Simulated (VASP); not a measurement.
# Si31O (a cell with a defect) in VASP: electric field gradients with PBE

Aim: the electric field gradients of Si31O (a cell with a defect) with PBE.

Program: VASP 6.6.1. These are calculated values, not measurements. Logs are shortened: lines on timing, memory, paths and dates and some standing lists are left out, and cuts for length are marked.

## Step 1: The cell of the first run

The cell holds a defect, 32 atoms: a = 9.474 Å, b = 9.474 Å, c = 9.474 Å, α = 109.47°, β = 109.47°, γ = 109.47°.

## Step 2: Electric field gradients, PBE, collinear spin

Contents of INCAR:

```
SYSTEM = Si31O
PREC     = Accurate       ! precision mode
ENCUT    = 520            ! plane-wave cutoff, eV
EDIFF    = 1E-8           ! SCF threshold, eV
ISMEAR   = -1             ! smearing method
SIGMA    = 0.01           ! smearing width, eV
LREAL    = .False.        ! projectors in reciprocal space
LASPH    = .True.         ! aspherical terms in the spheres
NELM     = 200            ! most SCF steps
ALGO     = Normal         ! electronic algorithm
ISIF     = 2              ! what is computed and relaxed
LWAVE    = .False.        ! write WAVECAR
LCHARG   = .False.        ! write CHGCAR
ISPIN    = 2              ! spin polarisation
MAGMOM   = 0.01 0.01 0 0 0.01 0.01 0 0.01 0.01 0.08 0.08 0.01 0.01 0 0.01 0.08 0.01 0 0.01 0.01 0 0 0 0 0.01 0 0 0 0.01 0.01 0 0.06 ! initial moments
LORBIT   = 11             ! projections on sites
NUPDOWN  = 1.0            ! fixed moment
GGA      = PE             ! functional
LEFG     = .True.       
NELECT   = 131.0        
NBANDS   = 91             ! bands
GGA_COMPAT= .False.
```

Contents of KPOINTS:

```
Automatic mesh
0
Gamma
  1 1 1
  0.25 0.25 0.25
```

Contents of POSCAR:

```
Si31O
1.0
   -5.4697269702      5.4697269702      5.4697269702
    5.4697269702     -5.4697269702      5.4697269702
    5.4697269702      5.4697269702     -5.4697269702
Si O
31 1
Direct
   -0.0015359373     -0.0002599969      0.2479623846
   -0.0015359373      0.2479623846     -0.0002599969
   -0.0008482841      0.5000000000      0.7484853070
   -0.0008482841      0.7484853070      0.5000000000
    0.2478847631     -0.0007096898     -0.0007096898
    0.2505016780      0.2517776185      0.7520376154
    0.2632570409      0.5000000000      0.5000000000
    0.2505016780      0.7520376154      0.2517776185
    0.4987240595      0.0002599969      0.7482223815
    0.4984864669      0.2631663920      0.5000000000
    0.4984864669      0.5000000000      0.2631663920
    0.4987240595      0.7482223815      0.0002599969
    0.7485944529      0.0007096898      0.5000000000
    0.7506664089      0.2515146930      0.2515146930
    0.7485944529      0.5000000000      0.0007096898
    0.7353200749      0.7368336080      0.7368336080
   -0.0005463802     -0.0005938976      0.5000000000
    0.0031640763      0.2536263173      0.2536263173
   -0.0005463802      0.5000000000     -0.0005938976
   -0.0066707359      0.7487972718      0.7487972718
    0.2524140090      0.0055498299      0.2531077703
    0.2524140090      0.2531077703      0.0055498299
    0.2495377590      0.5000000000      0.7463736827
    0.2495377590      0.7463736827      0.5000000000
    0.5000475174      0.0005938976      0.0005938976
    0.4993062386      0.2524420595      0.7468922297
    0.4993062386      0.7468922297      0.2524420595
    0.7468641791     -0.0055498299      0.7475579405
    0.7445319923      0.2512027282      0.5000000000
    0.7445319923      0.5000000000      0.2512027282
    0.7468641791      0.7475579405     -0.0055498299
    0.4433583869      0.5000000000      0.5000000000
```

Potentials or basis: VASP PAW PBE potentials, release 64 (Si, O).

Launch:

```
$ cat potpaw_PBE.64/Si/POTCAR potpaw_PBE.64/O/POTCAR > POTCAR
$ mpirun -np 1 vasp_std > vasp.out
```

OUTCAR:

```text
SYSTEM = Si31O
   PREC = Accurate
   ENCUT = 520
   EDIFF = 1E-8
   ISMEAR = -1
   LREAL = .False.
   LASPH = .True.
   NELM = 200
   ISIF = 2
   ISPIN = 2
   LORBIT = 11
   NUPDOWN = 1.0
   GGA = PE
   NELECT = 131.0

 ion  position               nearest neighbor table
   1  0.998  1.000  0.248-  21 2.37  18 2.37  17 2.39  31 2.39
   2  0.998  0.248  1.000-  22 2.37  18 2.37  19 2.39  28 2.39
   3  0.999  0.500  0.748-  20 2.38  29 2.38  19 2.38  23 2.38
   4  0.999  0.748  0.500-  20 2.38  30 2.38  17 2.38  24 2.38
   5  0.248  0.999  0.999-  21 2.37  22 2.37  25 2.38  20 2.39
   6  0.251  0.252  0.752-  26 2.37  23 2.37  17 2.39  22 2.39
[... 24 lines left out ...]
  31  0.747  0.748  0.994-  15 2.37  12 2.37  16 2.37   1 2.39
  32  0.443  0.500  0.500-   7 1.71  10 2.47  11 2.47  16 2.47

  LATTYP: Found a body centered cubic cell.
 ALAT       =    10.9394539404

  Lattice vectors:

 A1 = (  -5.4697269702,   5.4697269702,   5.4697269702)
 A2 = (   5.4697269702,  -5.4697269702,   5.4697269702)
 A3 = (   5.4697269702,   5.4697269702,  -5.4697269702)

Analysis of symmetry for initial positions (statically):
=====================================================================
 Subroutine PRICEL returns:
 Original cell was already a primitive cell.

 Routine SETGRP: Setting up the symmetry group for a
 body centered cubic supercell.

 Subroutine GETGRP returns: Found  6 space group operations
 (whereof  2 operations were pure point group operations)
 out of a pool of 48 trial point group operations.

The static configuration has the point symmetry C_1h.
 The point group associated with its full space group is C_3v.

Analysis of symmetry for dynamics (positions and initial velocities):
=====================================================================
 Subroutine PRICEL returns:
 Original cell was already a primitive cell.

 Routine SETGRP: Setting up the symmetry group for a
 body centered cubic supercell.

 Subroutine GETGRP returns: Found  6 space group operations
 (whereof  2 operations were pure point group operations)
 out of a pool of 48 trial point group operations.

The dynamic configuration has the point symmetry C_1h.
 The point group associated with its full space group is C_3v.

Analysis of structural, dynamic, and magnetic symmetry:
=====================================================================
 Subroutine PRICEL returns:
 Original cell was already a primitive cell.

 Routine SETGRP: Setting up the symmetry group for a
 body centered cubic supercell.

 Subroutine GETGRP returns: Found  6 space group operations
 (whereof  2 operations were pure point group operations)
 out of a pool of 48 trial point group operations.

The overall configuration has the point symmetry C_1h.
 The point group associated with its full space group is C_3v.

 Subroutine INISYM returns: Found  6 space group operations
 (whereof  2 operations are pure point group operations),
 and found     1 'primitive' translations

----------------------------------------------------------------------------------------

                                     Primitive cell

  volume of cell :     654.5713

  direct lattice vectors                    reciprocal lattice vectors
    -5.469726970  5.469726970  5.469726970     0.000000000  0.091412241  0.091412241
     5.469726970 -5.469726970  5.469726970     0.091412241  0.000000000  0.091412241
     5.469726970  5.469726970 -5.469726970     0.091412241  0.091412241  0.000000000

  length of vectors
     9.473845016  9.473845016  9.473845016     0.129276431  0.129276431  0.129276431

  position of ions in fractional coordinates (direct lattice)
     0.998464063  0.999740003  0.247962385
     0.998464063  0.247962385  0.999740003
     0.999151716  0.500000000  0.748485307
     0.999151716  0.748485307  0.500000000
     0.247884763  0.999290310  0.999290310
     0.250501678  0.251777619  0.752037615
[... 24 lines left out ...]
     0.746864179  0.747557941  0.994450170
     0.443358387  0.500000000  0.500000000

  ion indices of the primitive-cell ions
   primitive index   ion index
[... 124 lines left out ...]
  free energy    TOTEN  =      -164.93521465 eV

  energy without entropy =     -164.92135171  energy(sigma->0) =     -164.92828318

 E-fermi :   5.3815     XC(G=0):  -9.3006

 val. band max:        6.2193512624   @ k =   0.2500   0.2500   0.2500
 cond. band min:       6.2193513326   @ k =   0.2500   0.2500   0.2500
 fundamental gap:      0.0000000703
 Fermi energy:         6.2193512975

 spin component 1

 k-point     1 :       0.2500    0.2500    0.2500
  band No.  band energies     occupation
      1     -13.5002      1.00000
      2      -5.5794      1.00000
      3      -5.5794      1.00000
      4      -5.5721      1.00000
      5      -5.2255      1.00000
      6      -3.7650      1.00000
[... 69 lines left out ...]
     76       7.1049      0.00000
     77       7.1557      0.00000
 Fermi energy:         5.3815092197

 spin component 2

 k-point     1 :       0.2500    0.2500    0.2500
  band No.  band energies     occupation
      1     -13.4027      1.00000
      2      -5.5556      1.00000
      3      -5.5556      1.00000
      4      -5.5518      1.00000
      5      -5.1983      1.00000
      6      -3.7376      1.00000
[... 69 lines left out ...]
     76       7.1304      0.00000
     77       7.1828      0.00000
 [bands above 77 left out]

------------------------ aborting loop because EDIFF is reached ----------------------------------------

  FORCE on cell =-STRESS in cart. coord.  units (eV):
  Direction    XX          YY          ZZ          XY          YZ          ZX
  --------------------------------------------------------------------------------------
  -------------------------------------------------------------------------------------
  Total        4.4280401      4.4280401      4.4280401     -0.7988124      0.7988124     -0.7988124
  in kB       10.8384003     10.8384003     10.8384003     -1.9552326      1.9552326     -1.9552326
  external PRESSURE =      10.8384003 kB  Pullay stress =       0.0000000 kB

 VOLUME and BASIS-vectors are now :
 -----------------------------------------------------------------------------
  energy-cutoff  :      520.00
  volume of cell :      654.57
      direct lattice vectors                 reciprocal lattice vectors
    -5.469726970  5.469726970  5.469726970     0.000000000  0.091412241  0.091412241
     5.469726970 -5.469726970  5.469726970     0.091412241  0.000000000  0.091412241
     5.469726970  5.469726970 -5.469726970     0.091412241  0.091412241  0.000000000

 POSITION                                       TOTAL-FORCE (eV/Angst)
 -----------------------------------------------------------------------------------
      1.36327      1.34931      9.57334        -0.001403      0.000548     -0.000102
      1.36327      9.57334      1.34931        -0.001403     -0.000102      0.000548
      1.36379      6.82423      4.10594        -0.000756      0.000022      0.000756
      1.36379      4.10594      6.82423        -0.000756      0.000756      0.000022
      9.57583      1.35586      1.35586         0.000764     -0.000706     -0.000706
      4.12042      4.10646     -1.36611        -0.000548      0.001403     -0.000102
[... 24 lines left out ...]
      5.44317      5.43558      2.73471         0.003121      0.000969     -0.004571
      3.04468      2.42505      2.42505        -0.060972      0.060972      0.060972
 -----------------------------------------------------------------------------------
    total drift:                               -0.000090      0.000091      0.000091

  FREE ENERGIE OF THE ION-ELECTRON SYSTEM (eV)
  ---------------------------------------------------
  free  energy   TOTEN  =      -164.9352146532 eV

  energy  without entropy=     -164.9213517096  energy(sigma->0) =     -164.92828318

 Electric field gradients (V/A^2)
---------------------------------------------------------------------
 ion       V_xx      V_yy      V_zz      V_xy      V_xz      V_yz
---------------------------------------------------------------------
   1       2.525     2.343    -4.867     6.985     0.859     0.908
   2       2.525    -4.867     2.343     0.859     6.985     0.908
   3       1.925    -3.850     1.925    -0.664    -4.199     0.664
   4       1.925     1.925    -3.850    -4.199    -0.664     0.664
   5      -5.081     2.540     2.540     1.064     1.064     5.265
   6       2.343     2.525    -4.867     6.985    -0.908    -0.858
[... 24 lines left out ...]
  31       2.727     1.536    -4.263     5.106     2.217     2.582
  32      -0.000     0.000     0.000   -17.704   -17.704    17.693
---------------------------------------------------------------------

 Electric field gradients after diagonalization (V/A^2)
 (convention: |V_zz| > |V_xx| > |V_yy|)
----------------------------------------------------------------------
 ion       V_xx      V_yy      V_zz     asymmetry (V_yy - V_xx)/ V_zz
----------------------------------------------------------------------
   1      -4.980    -4.548     9.528       0.045
   2      -4.980    -4.548     9.528       0.045
   3      -3.937    -2.274     6.211       0.268
   4      -3.937    -2.274     6.211       0.268
   5      -5.254    -2.724     7.978       0.317
   6      -4.980    -4.548     9.528       0.045
[... 24 lines left out ...]
  31      -5.263    -2.924     8.187       0.286
  32     -17.707   -17.693    35.400       0.000
----------------------------------------------------------------------

           NMR quadrupolar parameters

 Cq : quadrupolar parameter    Cq=e*Q*V_zz/h
 eta: asymmetry parameters     (V_yy - V_xx)/ V_zz
 Q  : nuclear electric quadrupole moment in mb (millibarn)
----------------------------------------------------------------------
 ion       Cq(MHz)       eta       Q (mb)
----------------------------------------------------------------------
   1       0.023       0.045       1.000
   2       0.023       0.045       1.000
   3       0.015       0.268       1.000
   4       0.015       0.268       1.000
   5       0.019       0.317       1.000
   6       0.023       0.045       1.000
[... 24 lines left out ...]
  31       0.020       0.286       1.000
  32       0.086       0.000       1.000
----------------------------------------------------------------------

 total charge

# of ion       s       p       d       tot
------------------------------------------
    1        0.745   0.933   0.000   1.678
    2        0.745   0.933   0.000   1.678
    3        0.744   0.938   0.000   1.682
    4        0.744   0.938   0.000   1.682
    5        0.747   0.933   0.000   1.680
    6        0.745   0.933   0.000   1.678
[... 24 lines left out ...]
   31        0.743   0.935   0.000   1.677
   32        1.615   3.345   0.000   4.960
--------------------------------------------------
tot         24.784  31.998   0.000  56.782

 magnetization (x)

# of ion       s       p       d       tot
------------------------------------------
    1        0.001   0.004   0.000   0.005
    2        0.001   0.004   0.000   0.005
    3        0.001   0.001   0.000   0.002
    4        0.001   0.001   0.000   0.002
    5        0.003   0.005   0.000   0.008
    6        0.001   0.004   0.000   0.005
[... 24 lines left out ...]
   31       -0.000   0.003   0.000   0.003
   32        0.001   0.052   0.000   0.053
--------------------------------------------------
tot          0.122   0.270   0.000   0.392
```

Run time: 7.2 min. Hardware: 1 thread of Oxide Virtual Turin-like, shared host; peak memory 0.89 GiB.

What came out:

| Property | Result |
| --- | --- |
| Free energy | -164.9352 eV |
| Largest force | 0.106 eV/Å |
| Net moment | 1.00 μB per cell |
| Site moments | Si +0.01, +0.00, +0.07 (each value once); O +0.05 μB |
| Largest electric field gradient by atom | Si +9.5, +6.2, +8.0, +6.5, +53.4, -9.9, -7.1, +9.9, +8.2 (each value once); O +35.4 V/Å² |
| Valence electrons inside the program's atomic spheres | Si 1.68, 1.64, 1.61, 1.69 (each value once); O 4.96 |

Forces in eV/Å, atoms in the order of the input:
```
Si  -0.001  0.001  0.000
Si  -0.001  0.000  0.001
Si  -0.001  0.000  0.001
Si  -0.001  0.001  0.000
Si   0.001 -0.001 -0.001
Si  -0.001  0.001  0.000
Si   0.052 -0.052 -0.052
Si  -0.001  0.000  0.001
Si   0.000  0.001  0.001
Si  -0.002  0.002  0.003
Si  -0.002  0.003  0.002
Si   0.000  0.001  0.001
Si   0.001 -0.001 -0.001
Si   0.000  0.001  0.001
Si   0.001 -0.001 -0.001
Si  -0.003  0.002  0.002
Si   0.000  0.000  0.002
Si  -0.004 -0.008 -0.008
Si   0.000  0.002  0.000
Si  -0.003  0.000  0.000
Si  -0.001 -0.005 -0.003
Si  -0.001 -0.003 -0.005
Si   0.008  0.004 -0.008
Si   0.008 -0.008  0.004
Si  -0.002  0.000  0.000
Si   0.005  0.001 -0.003
Si   0.005 -0.003  0.001
Si   0.003 -0.005  0.001
Si   0.000  0.000  0.003
Si   0.000  0.003  0.000
Si   0.003  0.001 -0.005
O   -0.061  0.061  0.061
```

Electric field gradients, principal values (V/Å²):
| atom | least | middle | greatest (by size) |
| --- | --- | --- | --- |
| 1 Si | -4.548 | -4.980 | 9.528 |
| 2 Si | -4.548 | -4.980 | 9.528 |
| 3 Si | -2.274 | -3.937 | 6.211 |
| 4 Si | -2.274 | -3.937 | 6.211 |
| 5 Si | -2.724 | -5.254 | 7.978 |
| 6 Si | -4.548 | -4.980 | 9.528 |
| 7 Si | -3.254 | -3.254 | 6.509 |
| 8 Si | -4.548 | -4.980 | 9.528 |
| 9 Si | -4.548 | -4.980 | 9.528 |
| 10 Si | -25.995 | -27.378 | 53.374 |
| 11 Si | -25.995 | -27.378 | 53.374 |
| 12 Si | -4.548 | -4.980 | 9.528 |
| 13 Si | -2.724 | -5.254 | 7.978 |
| 14 Si | -2.274 | -3.937 | 6.212 |
| 15 Si | -2.724 | -5.254 | 7.978 |
| 16 Si | -25.996 | -27.378 | 53.374 |
| 17 Si | 3.631 | 6.257 | -9.887 |
| 18 Si | 3.412 | 3.659 | -7.071 |
| 19 Si | 3.631 | 6.257 | -9.887 |
| 20 Si | -2.081 | -7.851 | 9.933 |
| 21 Si | -2.924 | -5.263 | 8.187 |
| 22 Si | -2.924 | -5.263 | 8.187 |
| 23 Si | 3.412 | 3.659 | -7.071 |
| 24 Si | 3.412 | 3.659 | -7.071 |
| 25 Si | 3.631 | 6.256 | -9.887 |
| 26 Si | -2.924 | -5.263 | 8.187 |
| 27 Si | -2.924 | -5.263 | 8.187 |
| 28 Si | -2.924 | -5.263 | 8.187 |
| 29 Si | -2.081 | -7.851 | 9.932 |
| 30 Si | -2.081 | -7.851 | 9.932 |
| 31 Si | -2.924 | -5.263 | 8.187 |
| 32 O | -17.693 | -17.707 | 35.400 |

Caveat: the k points lie up to 0.81 Å⁻¹ apart, too coarse for converged energies, forces and pressures; the cell carries a net charge on a neutralising background, which shifts energy and pressure; the cell is charged against a uniform background, so pressure and absolute levels hang on convention; without QUAD_EFG the Cq values of the log hold for a quadrupole moment of 1 mb, not for the nuclei; the total moment is fixed, so each spin has its own Fermi level and the state may be an excited one.
